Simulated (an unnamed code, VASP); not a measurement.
# Cross-check of B2O3 between VASP and the unnamed code, part 2 of 2

One calculation is typed for both programs; each brings its own data sets. How far apart do they land? The two relaxations start from unlike cells of this crystal (the structure described is the unnamed code's start), so only their ends are compared.

VASP 6.6.1 and the unnamed code.

So far: The structure; VASP: relaxation of cell and atoms, PBE.

## (3) the unnamed code: relaxation of cell and atoms, PBE

Level of this step: the unnamed code beside VASP: Kohn-Sham DFT, plane waves, PBE (unnamed code).

The unnamed code runs on its default PAW (the set named soft_2) files.

Its own start cell and the same functional, mesh and smearing now go to the unnamed code, which takes its cutoff from its data sets.

input.yaml reads:

```yaml
crystal:
  lattice:
    - [4.3358, 0.0, 0.0]
    - [-2.1679, 3.7549129457, 0.0]
    - [0.0, 0.0, 8.3397]
  atoms:
    - { symbol: O, position: [0.1563, 0.9955, 0.5375666667] }
    - { symbol: O, position: [0.8392, 0.8437, 0.2042333333] }
    - { symbol: O, position: [0.0045, 0.1608, 0.8709] }
    - { symbol: O, position: [0.4519, 0.8515, 0.7441666667] }
    - { symbol: O, position: [0.3996, 0.5481, 0.4108333333] }
    - { symbol: O, position: [0.1485, 0.6004, 0.0775] }
    - { symbol: O, position: [0.8504, 0.4532, 0.6666666667] }
    - { symbol: O, position: [0.6028, 0.1496, 0.3333333333] }
    - { symbol: O, position: [0.5468, 0.3972, 0.0] }
    - { symbol: B, position: [0.775, 0.1719, 0.7587666667] }
    - { symbol: B, position: [0.3969, 0.225, 0.4254333333] }
    - { symbol: B, position: [0.8281, 0.6031, 0.0921] }
    - { symbol: B, position: [0.1697, 0.7771, 0.6468666667] }
    - { symbol: B, position: [0.6074, 0.8303, 0.3135333333] }
    - { symbol: B, position: [0.2229, 0.3926, 0.9802] }
kpoints:
  mp_grid: { grid: [5, 5, 2] }
scf:
  occupations: { method: fermi_dirac, width: 0.05 }
hamiltonian:
  xc: pbe
output:
  forces: true
  stress: true
relax:
  f_tol: 0.015
  max_steps: 150
  escape_saddle: false
  cell: { stress_tol: 0.1, fix: [] }
```

Run with:

```console
> dft run input.yaml --threads 8 --pin off --max-ram 12288MiB --backend cpu --events-out ev --progress --plain --runs-dir out
```

Numbers of over 12 decimals in the logs are rounded to 6 here.

The program printed:

```text
Engine: dft, aarch64-unknown-linux-gnu
Pseudopotentials: kind: paw
Pseudopotential: O, paw, valence charge 6, recommended cutoff 420 eV (normal), O.paw
Pseudopotential: B, paw, valence charge 3, recommended cutoff 420 eV (normal), B.paw
Functional definition: PBE
  parameter kappa = 0.804
  parameter beta = 0.066725
  exchange = pbe_x(kappa = kappa, mu = beta*pi^2/3)
  correlation = pbe_c(beta = beta)
Crystal: 15 atoms, lattice volume = 135.775 Å³
Basis set: ecut = 420 eV, 2685 PW (Γ), exchange–correlation on 60×60×120 points (8 copies of the dense FFT grid, shifted against one another)
Bands: 51, of which v1, the nominal top of the filled ones, is band 36 counted from 1 (35 counted from 0)
Symmetry: 3 space group operations
Space group: P31 (ITA 144), of the structure as read, at distance tolerance 5.1e-5 Å
k-points: 10 of 50 (time reversal used)
Non-local potential: O, projectors of the file, l = 0: 2, l = 1: 2, l = 2: 1
Non-local potential: B, projectors of the file, l = 0: 2, l = 1: 2, l = 2: 1
PAW form: soft (Blöchl's): semilocal exchange-correlation on the pseudo side does not see the compensation charge
PAW one-centre angular grid: O, 110 points (default); XC on 64 Gauss nodes
PAW one-centre angular grid: B, 110 points (default); XC on 64 Gauss nodes
Initial density: superposition of atomic densities (neutral atoms: chi_scale 0, normalization atom), corrected by the library's trained network
Initial wavefunctions: pseudopotential atomic-orbital guess
Functional: x = pbe(κ = 0.804, μ = 0.219515), c = pbe(β = 0.066725)
SCF iter   1: F=—  HF=-6055.399685 eV  |F-HF|=—  |Δ(HF+E_count)|=         —  Δρ=3.34e-3  dr2=6.98e-3  ethr=1.77e-3  ⟨swp⟩=6.9  Hψ=2383  notcnv=0  defer=30
preconditioner: auto → Resta (q_TF=auto, 2.455 Å⁻¹)  ε∞=3.3  [insulator: Δε(μ)=6.534 eV  Ē_g=18.015 eV  σ=0.050 eV  W_gap=1.00  n_scr=36 (ndim 8)  ℏωp=27.0 eV  f_vac=0.034  D(μ)=0.00/eV (n_scr^D=0)  ε∞_Penn≈3.3]
SCF iter   2: F=—  HF=-6055.404158 eV  |F-HF|=—  |Δ(HF+E_count)|=   4.47e-3  Δρ=1.62e-3  dr2=1.36e-3  ethr=9.69e-6  ⟨swp⟩=2.0  Hψ=964  notcnv=0  defer=53
SCF iter   3: F=—  HF=-6055.405894 eV  |F-HF|=—  |Δ(HF+E_count)|=   1.74e-3  Δρ=4.98e-4  dr2=2.30e-4  ethr=1.89e-6  ⟨swp⟩=2.0  Hψ=802  notcnv=0  defer=53
SCF iter   4: F=—  HF=-6055.406040 eV  |F-HF|=—  |Δ(HF+E_count)|=   1.46e-4  Δρ=1.22e-4  dr2=1.38e-5  ethr=3.20e-7  ⟨swp⟩=2.0  Hψ=739  notcnv=0  defer=53
SCF iter   5: F=—  HF=-6055.406039 eV  |F-HF|=—  |Δ(HF+E_count)|=   8.32e-7  Δρ=6.10e-5  dr2=3.66e-6  ethr=1.92e-8  ⟨swp⟩=2.0  Hψ=717  notcnv=0  defer=53
SCF iter   6: F=—  HF=-6055.406040 eV  |F-HF|=—  |Δ(HF+E_count)|=   1.05e-6  Δρ=1.28e-5  dr2=1.28e-7  ethr=5.08e-9  ⟨swp⟩=2.0  Hψ=717  notcnv=0  defer=53
SCF iter   7: F=-6055.406040 eV  HF=-6055.406040 eV  |F-HF|=2.51e-8  |Δ(HF+E_count)|=   1.47e-7  Δρ=3.36e-6  dr2=1.19e-8  ethr=1.39e-10  ⟨swp⟩=4.0  Hψ=1529  notcnv=0
SCF 1 converged in 7 iterations: F = -6055.406040 eV  dr2 = 1.19e-8
  greatest PAW one-centre occupation: 0.866 electrons in one spin orbital (limit 2), on the O atom at site 8 (counted from 0), in its partial waves of l = 0
relax step   1: F+E_penalty+E_count = -6055.40604014 eV  Δ(F+E_penalty+E_count) = +0.000e0 eV  max|allowed force component| = 1.246e0 eV/Å  Δτ_max = 0.0000 Å  P = +5.912 GPa  Ω = 135.775 Å³  (7 SCF iters, dr2 threshold 1.00e-7 eV, accepted)
[...]
relax step  12: F+E_penalty+E_count = -6055.71620568 eV  Δ(F+E_penalty+E_count) = +3.546e-3 eV  max|allowed force component| = 1.556e-2 eV/Å  Δτ_max = 0.0099 Å  P = +0.021 GPa  Ω = 149.092 Å³  energy of the carried Pulay correction = -4.434e-3 eV  (6 SCF iters, dr2 threshold 2.02e-7 eV, accepted)
[...]
relax step  13: F+E_penalty+E_count = -6055.71544827 eV  Δ(F+E_penalty+E_count) = +7.574e-4 eV  max|allowed force component| = 4.847e-3 eV/Å  Δτ_max = 0.0029 Å  P = +0.003 GPa  Ω = 149.250 Å³  energy of the carried Pulay correction = -5.248e-3 eV  (6 SCF iters, dr2 threshold 1.51e-8 eV, accepted)
[...]
relax step  14: F+E_penalty+E_count = -6055.72072178 eV  Δ(F+E_penalty+E_count) = -5.274e-3 eV  max|allowed force component| = 4.942e-3 eV/Å  Δτ_max = 0.0000 Å  P = +0.014 GPa  Ω = 149.250 Å³  stress off target by 6.87e-2 GPa  SCF on the basis re-selected at this cell (its energy is not comparable with the rows above)  (4 SCF iters)
basis re-selected at this cell: Δ(F+E_penalty+E_count) = -5.274e-3 eV, ΔP = +0.011 GPa vs the last step (what re-selecting the basis moved, of the pressure what is left beyond the Pulay correction that the steps carried, after the strain that the cell walked since its last selection, with what the two solves' SCF thresholds leave and, on support functions, any second-order correction that the steps lacked; it is no m [...]
SCF converged after 4 iterations
Free energy (F): -6055.720722 eV
Harris-Foulkes:  -6055.720722 eV  (|F-HF|=1.15e-9)
Internal energy: -6055.720722 eV  (E = F + TS)
E sigma→0 (E₀):  -6055.720722 eV
Fermi energy:    4.976861 eV
--- Per-component energies (eV) ---
  E_band       = -376.024626
  E_kinetic    = 1880.798948
  E_local      = -4388.444692  (includes V_loc(G=0)·N_el)
  E_nonlocal   = 505.296232
  E_hartree    = 1520.194183
  E_xc         = -849.071313
  E_vxc        = -1065.493152  (∫ρ·V_xc dr)
  E_paw        = -1903.772676  (= ΣΔE_a)
  E_vpaw       = -348.594055  (= ΣTr[D̂ρ^β])
  E_aug_tail   = 0.023241  (compensation charges beyond the density's cutoff)
  E_ewald      = -2820.744645
  E_smearing   = -0.000000  (= −TS)
  E_closure    = 0.000000  (closes the sum)
  Σ components = -6055.720722   (vs F -6055.720722, Δ=0.00e0)
--- Forces (eV/Å), atoms counted from 1 ---
  atom   1  O     -0.00298214    -0.00005929    -0.00002685
  atom   2  O      0.00143972     0.00261226    -0.00002685
  atom   3  O      0.00154242    -0.00255297    -0.00002685
  atom   4  O      0.00000773     0.00189407    -0.00083546
  atom   5  O      0.00163645    -0.00095373    -0.00083546
  atom   6  O     -0.00164418    -0.00094034    -0.00083546
  atom   7  O      0.00146269     0.00080034     0.00095937
  atom   8  O     -0.00003823    -0.00166690     0.00095937
  atom   9  O     -0.00142446     0.00086656     0.00095937
  atom  10  B     -0.00478545     0.00003252    -0.00494256
  atom  11  B      0.00242089     0.00412806    -0.00494256
  atom  12  B      0.00236456    -0.00416058    -0.00494256
  atom  13  B      0.00223054    -0.00393122     0.00484498
  atom  14  B     -0.00451981     0.00003390     0.00484498
  atom  15  B      0.00228927     0.00389732     0.00484498
  max |Σ_I F_I| component: 1.56e-6 eV/Å
--- Stress (GPa, compression-positive) ---
       -0.013212      -0.000000      -0.000000
        0.000000      -0.013212       0.000000
       -0.000000       0.000000       0.068661
  P = ⅓ Tr σ = 0.0141 GPa (0.141 kbar)
--- Relaxed structure (11 steps of the walk, 10 accepted, 3 SCFs on fresh bases) ---
  F+E_penalty+E_count = -6055.72072178 eV   max|allowed force component| = 4.942e-3 eV/Å   (the final SCF, on the basis selected at the relaxed cell)
  cell:  # Å, volume = 149.2500 Å³
    - [4.404982, 1.8152803955132207e-19, 5.186066294636979e-17]
    - [-2.202491, 3.814826, -2.5930331473184964e-17]
    - [9.975145781066597e-17, 0, 8.881687]
  atoms:
    - { symbol: O, position: [0.182493, 1.000001, 0.537483] }
    - { symbol: O, position: [0.817508, 0.817507, 0.204150] }
    - { symbol: O, position: [-1.2990750908661996e-6, 0.182492, 0.870816] }
    - { symbol: O, position: [0.469350, 0.879732, 0.741645] }
    - { symbol: O, position: [0.410382, 0.530650, 0.408312] }
    - { symbol: O, position: [0.120268, 0.589618, 0.074978] }
    - { symbol: O, position: [0.879770, 0.469313, 0.666627] }
    - { symbol: O, position: [0.589543, 0.120230, 0.333294] }
    - { symbol: O, position: [0.530687, 0.410457, -3.9627931394204125e-5] }
    - { symbol: B, position: [0.783724, 0.188500, 0.761410] }
    - { symbol: B, position: [0.404776, 0.216276, 0.428076] }
    - { symbol: B, position: [0.811500, 0.595224, 0.094743] }
    - { symbol: B, position: [0.188528, 0.783694, 0.646869] }
    - { symbol: B, position: [0.595166, 0.811472, 0.313535] }
    - { symbol: B, position: [0.216306, 0.404834, 0.980202] }
```

Elapsed: 25 s, on 8 threads of Arm Neoverse N1, shared host; peak memory 0.56 GiB.

The column dr2 measures how far the density is from self-consistency, as an energy; F and HF (Harris–Foulkes) agree once it is small.

## (4) Differences

Known differences besides the potentials themselves: the cutoff is 420 eV in the unnamed code and 600 eV in VASP; the unnamed code adds a Pulay correction to the stress that steers its cell, VASP none. Total energies have different zeros and are not compared.

Both answers:

| quantity | unnamed code | VASP | difference |
| --- | --- | --- | --- |
| volume (Å³) | 149.25 | 147.09 | +1.47 % |
| edge a after relaxation, in the typed setting (Å) | 4.405 | 4.399 | +0.15 % |
| edge c after relaxation, in the typed setting (Å) | 8.882 | 8.779 | +1.17 % |

## (5) Outcome

* difference in volume (relaxation of cell and atoms, PBE): 1.5 %

The difference in volume is 1.5 % (relaxation of cell and atoms, PBE), beyond the 1.2 % picked in this series as the mark of a large difference, as far as the stopping tolerances let one tell. What causes the difference of the relaxation of cell and atoms, PBE pair stays open here. How closely two codes agree says nothing of how well the functional describes the real material.

[Lines on the potential files, build, host, timing and source positions are cut from VASP's logs without a mark.]

[Logs are printed without paths, hosts, clocks, repeated set-up lines and the standing remarks that a program may print on its own settings, such as how far it seeks lower states.]

[Hosts, paths, dates, database ids (printed as entryN), source tags and the programs' standing remarks are cut or masked in the printed files.]

[VASP runs that did not converge can be left out without a line of their own.]
